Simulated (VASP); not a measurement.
# B16As15 (a cell with a defect) in VASP: a series of runs

Runs on B16As15 (a cell with a defect). Level: PBE. Tasks: single point.

Everything below comes from runs of VASP 6.6.1. Logs are shortened: lines on timing, memory, paths and dates and some standing lists are left out, and cuts for length are marked.

## 1. The cell of the first run

The cell holds a defect, 31 atoms: a = 8.330 Å, b = 8.330 Å, c = 8.330 Å, α = 109.47°, β = 109.47°, γ = 109.47°.

## 2. Single point, PBE, collinear spin

The input, INCAR:

```
PREC = Accurate
ENCUT = 420
EDIFF = 1E-6
ISMEAR = -1
SIGMA = 0.01
LREAL = Auto
LASPH = True
NELM = 200
ALGO = Normal
ISIF = 2
LWAVE = False
LCHARG = False
ISPIN = 2
MAGMOM = 0.04 0.03 0.04 -0.06 0.01 0.01 0.04 0.04 0.01 0.03 0.3 0.03 0.04 0.3 0.3 0.04 0 0 0 0 0 -0.01 0 0 -0.01 -0.01 0 0 0 0 0
LORBIT = 11
NUPDOWN = 2.0
GGA = PE
NBANDS = 86
NELECT = 124.0
GGA_COMPAT = False
```

The input, KPOINTS:

```
regular mesh
0
Gamma
  1 1 1
```

The input, POSCAR:

```
B16As15
1.0
   -4.8093417967      4.8093417967     -4.8093417967
    4.8093417967      4.8093417967      4.8093417967
    4.8093417967     -4.8093417967     -4.8093417967
B As
16 15
Direct
    0.0005924458      0.0000283350      0.7490448867
   -0.0011614725      0.2495991221      0.4992911240
    0.0005863954      0.4993627460      0.2497179834
    0.0111917596      0.7618355182      0.0115222199
    0.2505162746      0.0011043621      0.5004635816
    0.2505120732      0.2507670740      0.2507925886
    0.2494284780      0.4993514740      0.0008305196
    0.2494246626      0.7511354534      0.7490402429
    0.5001768143      0.0010934453      0.2507785285
    0.4989789078      0.2495739391     -0.0009211943
    0.4818146859      0.5029251984      0.7526129610
    0.4989736544      0.7493894406      0.4992633520
    0.7487664783      0.0000606934      0.0008612629
    0.7522631219      0.2320536228      0.7525331032
    0.7522631431      0.5028462993      0.4817995043
    0.7487640146      0.7511634147      0.2497496766
   -0.0033342800     -0.0032028030     -0.0030497973
   -0.0010593771      0.2501461406      0.7501697913
   -0.0010655512      0.5004771954      0.4998380454
   -0.0033285185      0.7472652055      0.2464837286
    0.2495717241      0.0001424479      0.7494800301
    0.2529318217      0.2529925965      0.5026833441
    0.2495639204      0.4997847266      0.2498289830
    0.2461516885      0.7472504668     -0.0030585852
    0.5023454903      0.0034313737      0.5026158883
    0.5023557120      0.2529338658      0.2531238287
    0.4995757213      0.5004921019     -0.0007809305
    0.4995746488      0.7495352633      0.7501870428
    0.7492257042      0.0001675118      0.2498606084
    0.7499013055      0.2501799108     -0.0007748193
    0.7499026289      0.7495327060      0.4998723644
```

Potentials or basis: VASP PAW PBE potentials, release 64 (B, As).

On the command line:

```sh
> cat potpaw_PBE.64/B/POTCAR potpaw_PBE.64/As/POTCAR > POTCAR
> mpirun -np 1 vasp_gam > vasp.out
```

OUTCAR:

```text
PREC = Accurate
   ENCUT = 420
   EDIFF = 1E-6
   ISMEAR = -1
   LREAL = Auto
   LASPH = True
   NELM = 200
   ISIF = 2
   ISPIN = 2
   LORBIT = 11
   NUPDOWN = 2.0
   GGA = PE
   NELECT = 124.0

 ion  position               nearest neighbor table
   1  0.001  0.000  0.749-  21 2.07  31 2.08  18 2.09  17 2.09
   2  0.999  0.250  0.499-  29 2.08  18 2.09  19 2.09  22 2.10
   3  0.001  0.499  0.250-  23 2.07  30 2.08  20 2.09  19 2.09
   4  0.011  0.762  0.012-  20 2.04  17 2.04  24 2.04
   5  0.251  0.001  0.500-  21 2.08  25 2.09  22 2.09  20 2.11
   6  0.251  0.251  0.251-  23 2.08  22 2.09  26 2.09  17 2.11
   7  0.249  0.499  0.001-  23 2.07  18 2.08  24 2.09  27 2.09
   8  0.249  0.751  0.749-  21 2.07  19 2.08  24 2.09  28 2.09
   9  0.500  0.001  0.251-  29 2.08  26 2.09  25 2.09  24 2.12
  10  0.499  0.250  0.999-  21 2.08  30 2.09  27 2.09  26 2.10
  11  0.482  0.503  0.753-  27 2.02  28 2.02  22 2.03
  12  0.499  0.749  0.499-  23 2.08  28 2.09  31 2.09  25 2.10
  13  0.749  0.000  0.001-  29 2.07  28 2.08  30 2.08  17 2.09
  14  0.752  0.232  0.753-  18 2.02  30 2.02  25 2.03
  15  0.752  0.503  0.482-  19 2.02  31 2.02  26 2.03
  16  0.749  0.751  0.250-  29 2.07  27 2.08  31 2.08  20 2.09
  17  0.997  0.997  0.997-   4 2.04  13 2.09   1 2.09   6 2.11
  18  0.999  0.250  0.750-  14 2.02   7 2.08   1 2.09   2 2.09
  19  0.999  0.500  0.500-  15 2.02   8 2.08   3 2.09   2 2.09
  20  0.997  0.747  0.246-   4 2.04   3 2.09  16 2.09   5 2.11
  21  0.250  0.000  0.749-   1 2.07   8 2.07  10 2.08   5 2.08
[... 8 lines left out ...]
  30  0.750  0.250  0.999-  14 2.02   3 2.08  13 2.08  10 2.09
  31  0.750  0.750  0.500-  15 2.02   1 2.08  16 2.08  12 2.09

  LATTYP: Found a body centered cubic cell.
 ALAT       =     9.6186835934

  Lattice vectors:

 A1 = (  -4.8093417967,   4.8093417967,  -4.8093417967)
 A2 = (   4.8093417967,   4.8093417967,   4.8093417967)
 A3 = (   4.8093417967,  -4.8093417967,  -4.8093417967)

Analysis of symmetry for initial positions (statically):
=====================================================================
 Subroutine PRICEL returns:
 Original cell was already a primitive cell.

 Routine SETGRP: Setting up the symmetry group for a
 body centered cubic supercell.

 Subroutine GETGRP returns: Found  1 space group operations
 (whereof  1 operations were pure point group operations)
 out of a pool of 48 trial point group operations.

The static configuration has the point symmetry C_1 .

Analysis of symmetry for dynamics (positions and initial velocities):
=====================================================================
 Subroutine PRICEL returns:
 Original cell was already a primitive cell.

 Routine SETGRP: Setting up the symmetry group for a
 body centered cubic supercell.

 Subroutine GETGRP returns: Found  1 space group operations
 (whereof  1 operations were pure point group operations)
 out of a pool of 48 trial point group operations.

The dynamic configuration has the point symmetry C_1 .

Analysis of structural, dynamic, and magnetic symmetry:
=====================================================================
 Subroutine PRICEL returns:
 Original cell was already a primitive cell.

 Routine SETGRP: Setting up the symmetry group for a
 body centered cubic supercell.

 Subroutine GETGRP returns: Found  1 space group operations
 (whereof  1 operations were pure point group operations)
 out of a pool of 48 trial point group operations.

The overall configuration has the point symmetry C_1 .

 Subroutine INISYM returns: Found  1 space group operations
 (whereof  1 operations are pure point group operations),
 and found     1 'primitive' translations

----------------------------------------------------------------------------------------

                                     Primitive cell

  volume of cell :     444.9558

  direct lattice vectors                    reciprocal lattice vectors
    -4.809341797  4.809341797 -4.809341797     0.000000000  0.103964330 -0.103964330
     4.809341797  4.809341797  4.809341797     0.103964330  0.103964330  0.000000000
     4.809341797 -4.809341797 -4.809341797     0.103964330  0.000000000 -0.103964330

  length of vectors
     8.330024343  8.330024343  8.330024343     0.147027766  0.147027766  0.147027766

  position of ions in fractional coordinates (direct lattice)
     0.000592446  0.000028335  0.749044887
     0.998838527  0.249599122  0.499291124
     0.000586395  0.499362746  0.249717983
     0.011191760  0.761835518  0.011522220
     0.250516275  0.001104362  0.500463582
     0.250512073  0.250767074  0.250792589
[... 94 lines left out ...]
   ions per type =              16  15
   NGX,Y,Z   is equivalent  to a cutoff of  11.18, 11.18, 11.18 a.u.
   NGXF,Y,Z  is equivalent  to a cutoff of  22.35, 22.35, 22.35 a.u.
 SYSTEM =  unknown system
   PREC   = accura    normal or accurate (medium, high low for compatibility)
   ISTART =      0    job   : 0-new  1-cont  2-samecut
   ICHARG =      2    charge: 1-file 2-atom 10-const
   ISPIN  =      2    spin polarized calculation?
   LNONCOLLINEAR =      F non collinear calculations
   LSORBIT =      F    spin-orbit coupling
   LASPH  =      T    aspherical Exc in radial PAW
   ENCUT  =  420.0 eV  30.87 Ry    5.56 a.u.  13.92 13.92 13.92*2*pi/ulx,y,z
   NELM   =    200;   NELMIN=  2; NELMDL= -5     # of ELM steps
   EDIFF  = 0.1E-05   stopping-criterion for ELM
   LREAL  =      T    real-space projection
   EDIFFG = 0.1E-04   stopping-criterion for IOM
   NSW    =      0    number of steps for IOM
[... 5 lines left out ...]
   TEBEG  =    0.0;   TEEND  =   0.0 temperature during run
   PSTRESS=    0.0 pullay stress
   NELECT =     124.0000    total number of electrons
   NUPDOWN=       2.0000    fix difference up-down
   EMIN   =  10.00;   EMAX   =-10.00  energy-range for DOS
   EFERMI =   0.00;   METHOD = LEGACY
   ISMEAR =    -1;   SIGMA  =   0.01  broadening in eV -4-tet -1-fermi 0-gaus
   EFERMI_NEDOS =   21; number of points for ismear=-14 and -15
   IALGO  =     38    algorithm
   IMIX   =      4    mixing-type and parameters
     AMIX     =   0.40;   BMIX     =  1.00
     AMIX_MAG =   1.60;   BMIX_MAG =  1.00
  volume/ion in A,a.u.               =      14.35        96.86
  Fermi-wavevector in a.u.,A,eV,Ry     =   1.069325  2.020731 15.557665  1.143456
  Thomas-Fermi vector in A             =   2.205001
   LORBIT       =     11    0 simple, 1 ext, 2 COOP (PROOUT), +10 PAW based schemes
   GGA     = PE    functional components
   LHFCALC =     F    Hartree Fock is set to
   AEXX    =    0.0000 exact exchange contribution
   IVDW    =     0    specifies the selected vdW correction
   LEPSILON=     F    determine dielectric tensor
   LRPA    =     F    only Hartree local field effects (RPA)
 spin polarized calculation
  energy-cutoff  :      420.00
  volume of cell :      444.96
 maximum number of plane-waves:      4343
 NGX is ok and might be reduce to    54
   NGX = 27   NGY = 27   NGZ = 27

 number of electron     123.9999998 magnetization       2.0000870

 Free energy of the ion-electron system (eV)
  ---------------------------------------------------
  ext. energy  EPLUGINS =         0.00000000
  ---------------------------------------------------
  free energy    TOTEN  =      -162.47690852 eV

  energy without entropy =     -162.47689955  energy(sigma->0) =     -162.47690404

 E-fermi :   5.3111     XC(G=0): -10.2971

 val. band max:        6.6767102911   @ k =   0.0000   0.0000   0.0000
 cond. band min:       6.8863961624   @ k =   0.0000   0.0000   0.0000
 fundamental gap:      0.2096858713
 Fermi energy:         6.7848839702

 spin component 1

 k-point     1 :       0.0000    0.0000    0.0000
  band No.  band energies     occupation
      1      -9.7546      1.00000
      2      -7.4836      1.00000
      3      -7.4833      1.00000
      4      -7.4286      1.00000
      5      -7.4281      1.00000
      6      -7.4028      1.00000
[... 66 lines left out ...]
     73       8.7392      0.00000
     74       8.7745      0.00000
 Fermi energy:         5.3110941410

 spin component 2

 k-point     1 :       0.0000    0.0000    0.0000
  band No.  band energies     occupation
      1      -9.7204      1.00000
      2      -7.4596      1.00000
      3      -7.4594      1.00000
      4      -7.3993      1.00000
      5      -7.3989      1.00000
      6      -7.3946      1.00000
[... 66 lines left out ...]
     73       8.7981      0.00000
     74       8.8216      0.00000
 [bands above 74 left out]

------------------------ aborting loop because EDIFF is reached ----------------------------------------

  FORCE on cell =-STRESS in cart. coord.  units (eV):
  Direction    XX          YY          ZZ          XY          YZ          ZX
  --------------------------------------------------------------------------------------
  -------------------------------------------------------------------------------------
  Total       11.8641932     11.8479550     11.8480474     -2.2659321      2.3042468      2.2746975
  in kB       42.7200618     42.6615921     42.6619247     -8.1590681      8.2970300      8.1906300
  external PRESSURE =      42.6811929 kB  Pullay stress =       0.0000000 kB

 VOLUME and BASIS-vectors are now :
 -----------------------------------------------------------------------------
  energy-cutoff  :      420.00
  volume of cell :      444.96
      direct lattice vectors                 reciprocal lattice vectors
    -4.809341797  4.809341797 -4.809341797     0.000000000  0.103964330 -0.103964330
     4.809341797  4.809341797  4.809341797     0.103964330  0.103964330  0.000000000
     4.809341797 -4.809341797 -4.809341797     0.103964330  0.000000000 -0.103964330

 POSITION                                       TOTAL-FORCE (eV/Angst)
 -----------------------------------------------------------------------------------
      3.59970     -3.59943     -3.60513         0.009548     -0.046968     -0.080333
     -1.20209      3.60290     -6.00461         0.224366     -0.012486      0.012206
      3.59977      1.20345      1.19781         0.008682      0.079719      0.045746
      3.66552      3.66234      3.55469         0.138361      0.139509     -0.139798
      1.20739     -1.19677     -3.60641        -0.044534      0.183413      0.043961
      1.20737      1.20468     -1.20492        -0.044457     -0.043855     -0.184310
[... 23 lines left out ...]
      2.40228      0.00412     -7.20895         0.044328      0.048847      0.099565
      2.40228      4.80724     -2.40584         0.034835     -0.101674     -0.046356
 -----------------------------------------------------------------------------------
    total drift:                               -0.010848     -0.052194      0.074962

  FREE ENERGIE OF THE ION-ELECTRON SYSTEM (eV)
  ---------------------------------------------------
  free  energy   TOTEN  =      -162.4769085247 eV

  energy  without entropy=     -162.4768995501  energy(sigma->0) =     -162.47690404

 total charge

# of ion       s       p       d       tot
------------------------------------------
    1        0.644   1.189   0.000   1.833
    2        0.644   1.179   0.000   1.823
    3        0.644   1.189   0.000   1.833
    4        0.674   1.075   0.000   1.750
    5        0.645   1.170   0.000   1.814
    6        0.645   1.170   0.000   1.814
[... 23 lines left out ...]
   30        1.161   1.679   0.093   2.933
   31        1.161   1.679   0.093   2.933
--------------------------------------------------
tot         27.845  43.798   1.362  73.005

 magnetization (x)

# of ion       s       p       d       tot
------------------------------------------
    1        0.005   0.030   0.000   0.036
    2        0.005   0.021   0.000   0.027
    3        0.005   0.030   0.000   0.036
    4       -0.010  -0.050   0.000  -0.060
    5        0.002   0.005   0.000   0.007
    6        0.002   0.005   0.000   0.007
[... 23 lines left out ...]
   30       -0.002  -0.008   0.010  -0.001
   31       -0.002  -0.008   0.010  -0.001
--------------------------------------------------
tot          0.141   0.858   0.096   1.094
```

Wall time 2.8 min (1 thread of Intel Xeon 8481C, shared host); peak memory 0.53 GiB.

Results:

| Quantity | Value |
| --- | --- |
| Free energy | -162.4769 eV |
| Largest force | 0.267 eV/Å |
| Net moment | 2.00 μB per cell |
| Site moments | B +0.04, +0.03, -0.06, +0.01, +0.28 (each value once); As +0.00, -0.00, -0.01 (each value once) μB |
| Valence electrons inside the program's atomic spheres | B 1.83, 1.82, 1.75, 1.81 (each value once); As 2.92, 2.93 (each value once) |

Forces in eV/Å, atoms in the order of the input:
```
B    0.010 -0.047 -0.080
B    0.224 -0.012  0.012
B    0.009  0.080  0.046
B    0.138  0.140 -0.140
B   -0.045  0.183  0.044
B   -0.044 -0.044 -0.184
B    0.078  0.010  0.048
B    0.078 -0.048 -0.011
B    0.181 -0.043  0.042
B   -0.013  0.225  0.012
B    0.013  0.092 -0.093
B   -0.013 -0.013 -0.225
B   -0.049  0.010 -0.080
B    0.091  0.091 -0.015
B    0.090  0.015 -0.093
B   -0.049  0.079 -0.011
As  -0.136 -0.132  0.115
As   0.047  0.047  0.093
As   0.045 -0.090 -0.045
As  -0.135 -0.118  0.134
As  -0.001 -0.179  0.020
As  -0.248  0.067 -0.070
As  -0.004 -0.016  0.195
As  -0.124 -0.132  0.134
As   0.065  0.065  0.242
As   0.065 -0.245 -0.070
As  -0.088  0.045 -0.041
As  -0.087  0.033 -0.046
As  -0.177 -0.008  0.014
As   0.044  0.049  0.100
As   0.035 -0.102 -0.046
```

Caveat: the k points lie up to 0.92 Å⁻¹ apart, too coarse for converged energies, forces and pressures; the cell carries a net charge on a neutralising background, which shifts energy and pressure; the cell is charged against a uniform background, so pressure and absolute levels hang on convention; the total moment is fixed, so each spin has its own Fermi level and the state may be an excited one.

(Part 1 of 2 ends here.)
